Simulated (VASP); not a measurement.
**GaN: NMR shieldings**

Wanted: the shieldings and field gradients at the nuclei of GaN. The cell is of the zinc-blende type, one of the forms listed for this formula. The start is a computed cell from the Materials Project.

Main program and level: VASP 6.6.1; PBE; plane waves and PAW (Ga_d, N), in the first sound run; inputs show where later runs differ.

### Step 1. The starting structure

Symmetry: F-43m, No. 216, cubic system. Conventional cell: a = 4.507 Å, b = 4.507 Å, c = 4.507 Å, α = 90.00°, β = 90.00°, γ = 90.00°. Nearest to Ga lie 4 N at 1.95 Å. N has 4 Ga at 1.95 Å nearest. Farther neighbours and most contacts between anions are not listed.

### Step 2. Ground state

A ground-state run shows first whether the cell has a gap, which the response steps need; its size sets how fine their mesh has to be.

Input file INCAR:

```
SYSTEM = GaN
PREC = Accurate
ENCUT = 520
EDIFF = 1E-07
NELM = 100
ISMEAR = 0
SIGMA = 0.01
LREAL = .FALSE.
ALGO = Normal
GGA = PE
NBANDS = 15
LORBIT = 11
LWAVE = .FALSE.
LCHARG = .FALSE.
KPAR = 2
```

Input file POSCAR:

```
GaN
1.0
    0.0000000000      2.2535006075      2.2535006075
    2.2535006075      0.0000000000      2.2535006075
    2.2535006075      2.2535006075      0.0000000000
Ga N
1 1
Direct
    0.0000000000      0.0000000000      0.0000000000
    0.2500000000      0.2500000000      0.2500000000
```

Input file KPOINTS:

```
Automatic mesh
0
Gamma
9 9 9
0 0 0
```

Potentials, in the order of the species: Ga_d and N (PBE family, release 64).

Started as:

```console
$ mpirun -np 2 vasp_std
```

What it wrote:

```text
[banner, memory and clock lines left out]
running    2 mpi-ranks, on    1 nodes
 distrk:  each k-point on    1 cores,    2 groups
 distr:  one band on    1 cores,    1 groups

 POSCAR found type information on POSCAR GaN
 POSCAR found :  2 types and       2 ions
 LDA part: xc-table for (Slater+PW92), standard interpolation
 POSCAR, INCAR and KPOINTS ok, starting setup
 FFT: planning ... GRIDC
 FFT: planning ... GRID_SOFT
 FFT: planning ... GRID
 WAVECAR not read
 entering main loop
       N       E                     dE             d eps       ncg     rms          rms(c)
DAV:   1     0.831945347312E+02    0.83195E+02   -0.92919E+03  1162   0.212E+03
DAV:   2    -0.814802461249E+01   -0.91343E+02   -0.85509E+02  1148   0.339E+02
DAV:   3    -0.140679763171E+02   -0.59200E+01   -0.58929E+01  1225   0.746E+01
DAV:   4    -0.141427698450E+02   -0.74794E-01   -0.74784E-01  1288   0.898E+00
DAV:   5    -0.141437705819E+02   -0.10007E-02   -0.10007E-02  1239   0.953E-01    0.772E+00
DAV:   6    -0.121377719297E+02    0.20060E+01   -0.51660E+00  1575   0.423E+01    0.268E+00
DAV:   7    -0.121473630312E+02   -0.95911E-02   -0.32292E-01  1127   0.697E+00    0.177E+00
DAV:   8    -0.121435131829E+02    0.38498E-02   -0.59114E-02  1155   0.349E+00    0.795E-01
DAV:   9    -0.121391704487E+02    0.43427E-02   -0.15776E-02  1608   0.296E+00    0.198E-01
DAV:  10    -0.121395078353E+02   -0.33739E-03   -0.16061E-03  1244   0.597E-01    0.993E-02
DAV:  11    -0.121394216431E+02    0.86192E-04   -0.28455E-04  1539   0.272E-01    0.775E-03
DAV:  12    -0.121394274078E+02   -0.57647E-05   -0.28701E-05  1204   0.574E-02    0.915E-03
DAV:  13    -0.121394272140E+02    0.19387E-06   -0.94788E-07  1408   0.110E-02    0.243E-03
DAV:  14    -0.121394271526E+02    0.61350E-07   -0.40497E-08   847   0.229E-03
   1 F= -.12139427E+02 E0= -.12139427E+02  d E =-.180359E-14
```

Wall time 6.6 s (2 MPI ranks of AMD EPYC 7R43, shared host); peak memory 0.21 GiB.

The logs omit lines about the potential files and the build; timing stands in the text.

OUTCAR, selected parts (step 2):

```text
ion  position               nearest neighbor table
   1  0.000  0.000  0.000-   2 1.95   2 1.95   2 1.95   2 1.95
   2  0.250  0.250  0.250-   1 1.95   1 1.95   1 1.95   1 1.95

  LATTYP: Found a face centered cubic cell.
 ALAT       =     4.5070012150

 Subroutine GETGRP returns: Found 24 space group operations
 (whereof 24 operations were pure point group operations)

The static configuration has the point symmetry T_d .

 Found     35 irreducible k-points:

   k-points           NKPTS =     35   k-points in BZ     NKDIM =     35   number of bands    NBANDS=     15

   dimension x,y,z NGX =    24 NGY =   24 NGZ =   24
   dimension x,y,z NGXF=    48 NGYF=   48 NGZF=   48

   ENCUT  =  520.0 eV  38.22 Ry    6.18 a.u.   5.93  5.93  5.93*2*pi/ulx,y,z

   NELECT =      18.0000    total number of electrons

 k-points in reciprocal lattice and weights: Automatic mesh
   0.00000000  0.00000000  0.00000000       0.001
   0.11111111  0.00000000  0.00000000       0.011
   0.22222222  0.00000000  0.00000000       0.011
   0.33333333  0.00000000  0.00000000       0.011
   0.44444444  0.00000000  0.00000000       0.011
   0.11111111  0.11111111  0.00000000       0.008
   0.22222222  0.11111111  0.00000000       0.033
   0.33333333  0.11111111  0.00000000       0.033
   0.44444444  0.11111111  0.00000000       0.033
[...]
-0.33333333  0.44444444  0.11111111       0.033
  -0.33333333  0.44444444  0.22222222       0.033

 average (electrostatic) potential at core
       1 -63.5201       2 -62.0801

 E-fermi :   5.3285

 k-point     1 :       0.0000    0.0000    0.0000
  band No.  band energies     occupation
    ...
      5      -7.8435      2.00000
      6      -7.8435      2.00000
      7       5.2802      2.00000
      8       5.2802      2.00000
      9       5.2802      2.00000
     10       7.0033      0.00000
     11      15.5763      0.00000
     12      15.5764      0.00000
     13      15.5764      0.00000
     14      22.8852      0.00000
    ...

 k-point     2 :       0.1111    0.0000    0.0000
  band No.  band energies     occupation
    ...
      5      -7.8449      2.00000
      6      -7.8449      2.00000
      7       3.9939      2.00000
      8       5.1503      2.00000
      9       5.1503      2.00000
     10       7.9915      0.00000
     11      14.9888      0.00000
     12      15.7721      0.00000
     13      15.7721      0.00000
     14      22.6949      0.00000
    ...

 k-point     3 :       0.2222    0.0000    0.0000
  band No.  band energies     occupation
    ...
      5      -7.8418      2.00000
      6      -7.8418      2.00000
      7       1.9506      2.00000
      8       4.8444      2.00000
      9       4.8444      2.00000
     10       9.1327      0.00000
     11      14.1793      0.00000
     12      16.0296      0.00000
     13      16.0296      0.00000
     14      21.5195      0.00000
    ...

  Total        0.7176020      0.7176020      0.7176020     -0.0000000     -0.0000000     -0.0000000
  in kB       50.2332412     50.2332412     50.2332412     -0.0000000     -0.0000000     -0.0000000
  external PRESSURE =      50.2332412 kB  Pullay stress =       0.0000000 kB

  energy-cutoff  :      520.00
  volume of cell :       22.89
      direct lattice vectors                 reciprocal lattice vectors
     0.000000000  2.253500607  2.253500607    -0.221877020  0.221877020  0.221877020
     2.253500607  0.000000000  2.253500607     0.221877020 -0.221877020  0.221877020
     2.253500607  2.253500607  0.000000000     0.221877020  0.221877020 -0.221877020

 POSITION                                       TOTAL-FORCE (eV/Angst)
 -----------------------------------------------------------------------------------
      0.00000      0.00000      0.00000        -0.000000     -0.000000     -0.000000
      1.12675      1.12675      1.12675         0.000000      0.000000      0.000000
 -----------------------------------------------------------------------------------
    total drift:                                0.000002      0.000002      0.000002

  FREE ENERGIE OF THE ION-ELECTRON SYSTEM (eV)
  ---------------------------------------------------
  free  energy   TOTEN  =       -12.1394271526 eV

  energy  without entropy=      -12.1394271526  energy(sigma->0) =      -12.13942715

 total charge
# of ion       s       p       d       tot
------------------------------------------
    1        0.790   0.899  10.178  11.867
    2        1.225   2.518   0.000   3.743
--------------------------------------------------
tot          2.015   3.417  10.178  15.610

[... 3 further parts left out ...]
```

The gap is read on the k-mesh alone, so it is an upper bound where the band edges lie off the mesh.

This step gave:

* free energy (TOTEN): -12.14 eV
* Fermi energy: 5.329 eV
* pressure: 5.023 GPa
* gap on the k-mesh: 1.723 eV
* least direct gap on the k-mesh: 1.723 eV

The cell has a gap of 1.72 eV on this mesh and a pressure of +5.0 GPa, which holds the misfit of the given cell and coordinates with this functional, and any error of cutoff, mesh and data sets. Spin-orbit coupling is left out, which can shift or reorder these edges.

(Continued in part 2 of 5.)

[Lines on the potential files, build, host, timing and source positions are cut from VASP's logs without a mark.]

[Logs are printed without paths, hosts, clocks, repeated set-up lines and the standing remarks that a program may print on its own settings, such as how far it seeks lower states.]

[Hosts, paths, dates, database ids (printed as entryN), source tags and the programs' standing remarks are cut or masked in the printed files.]
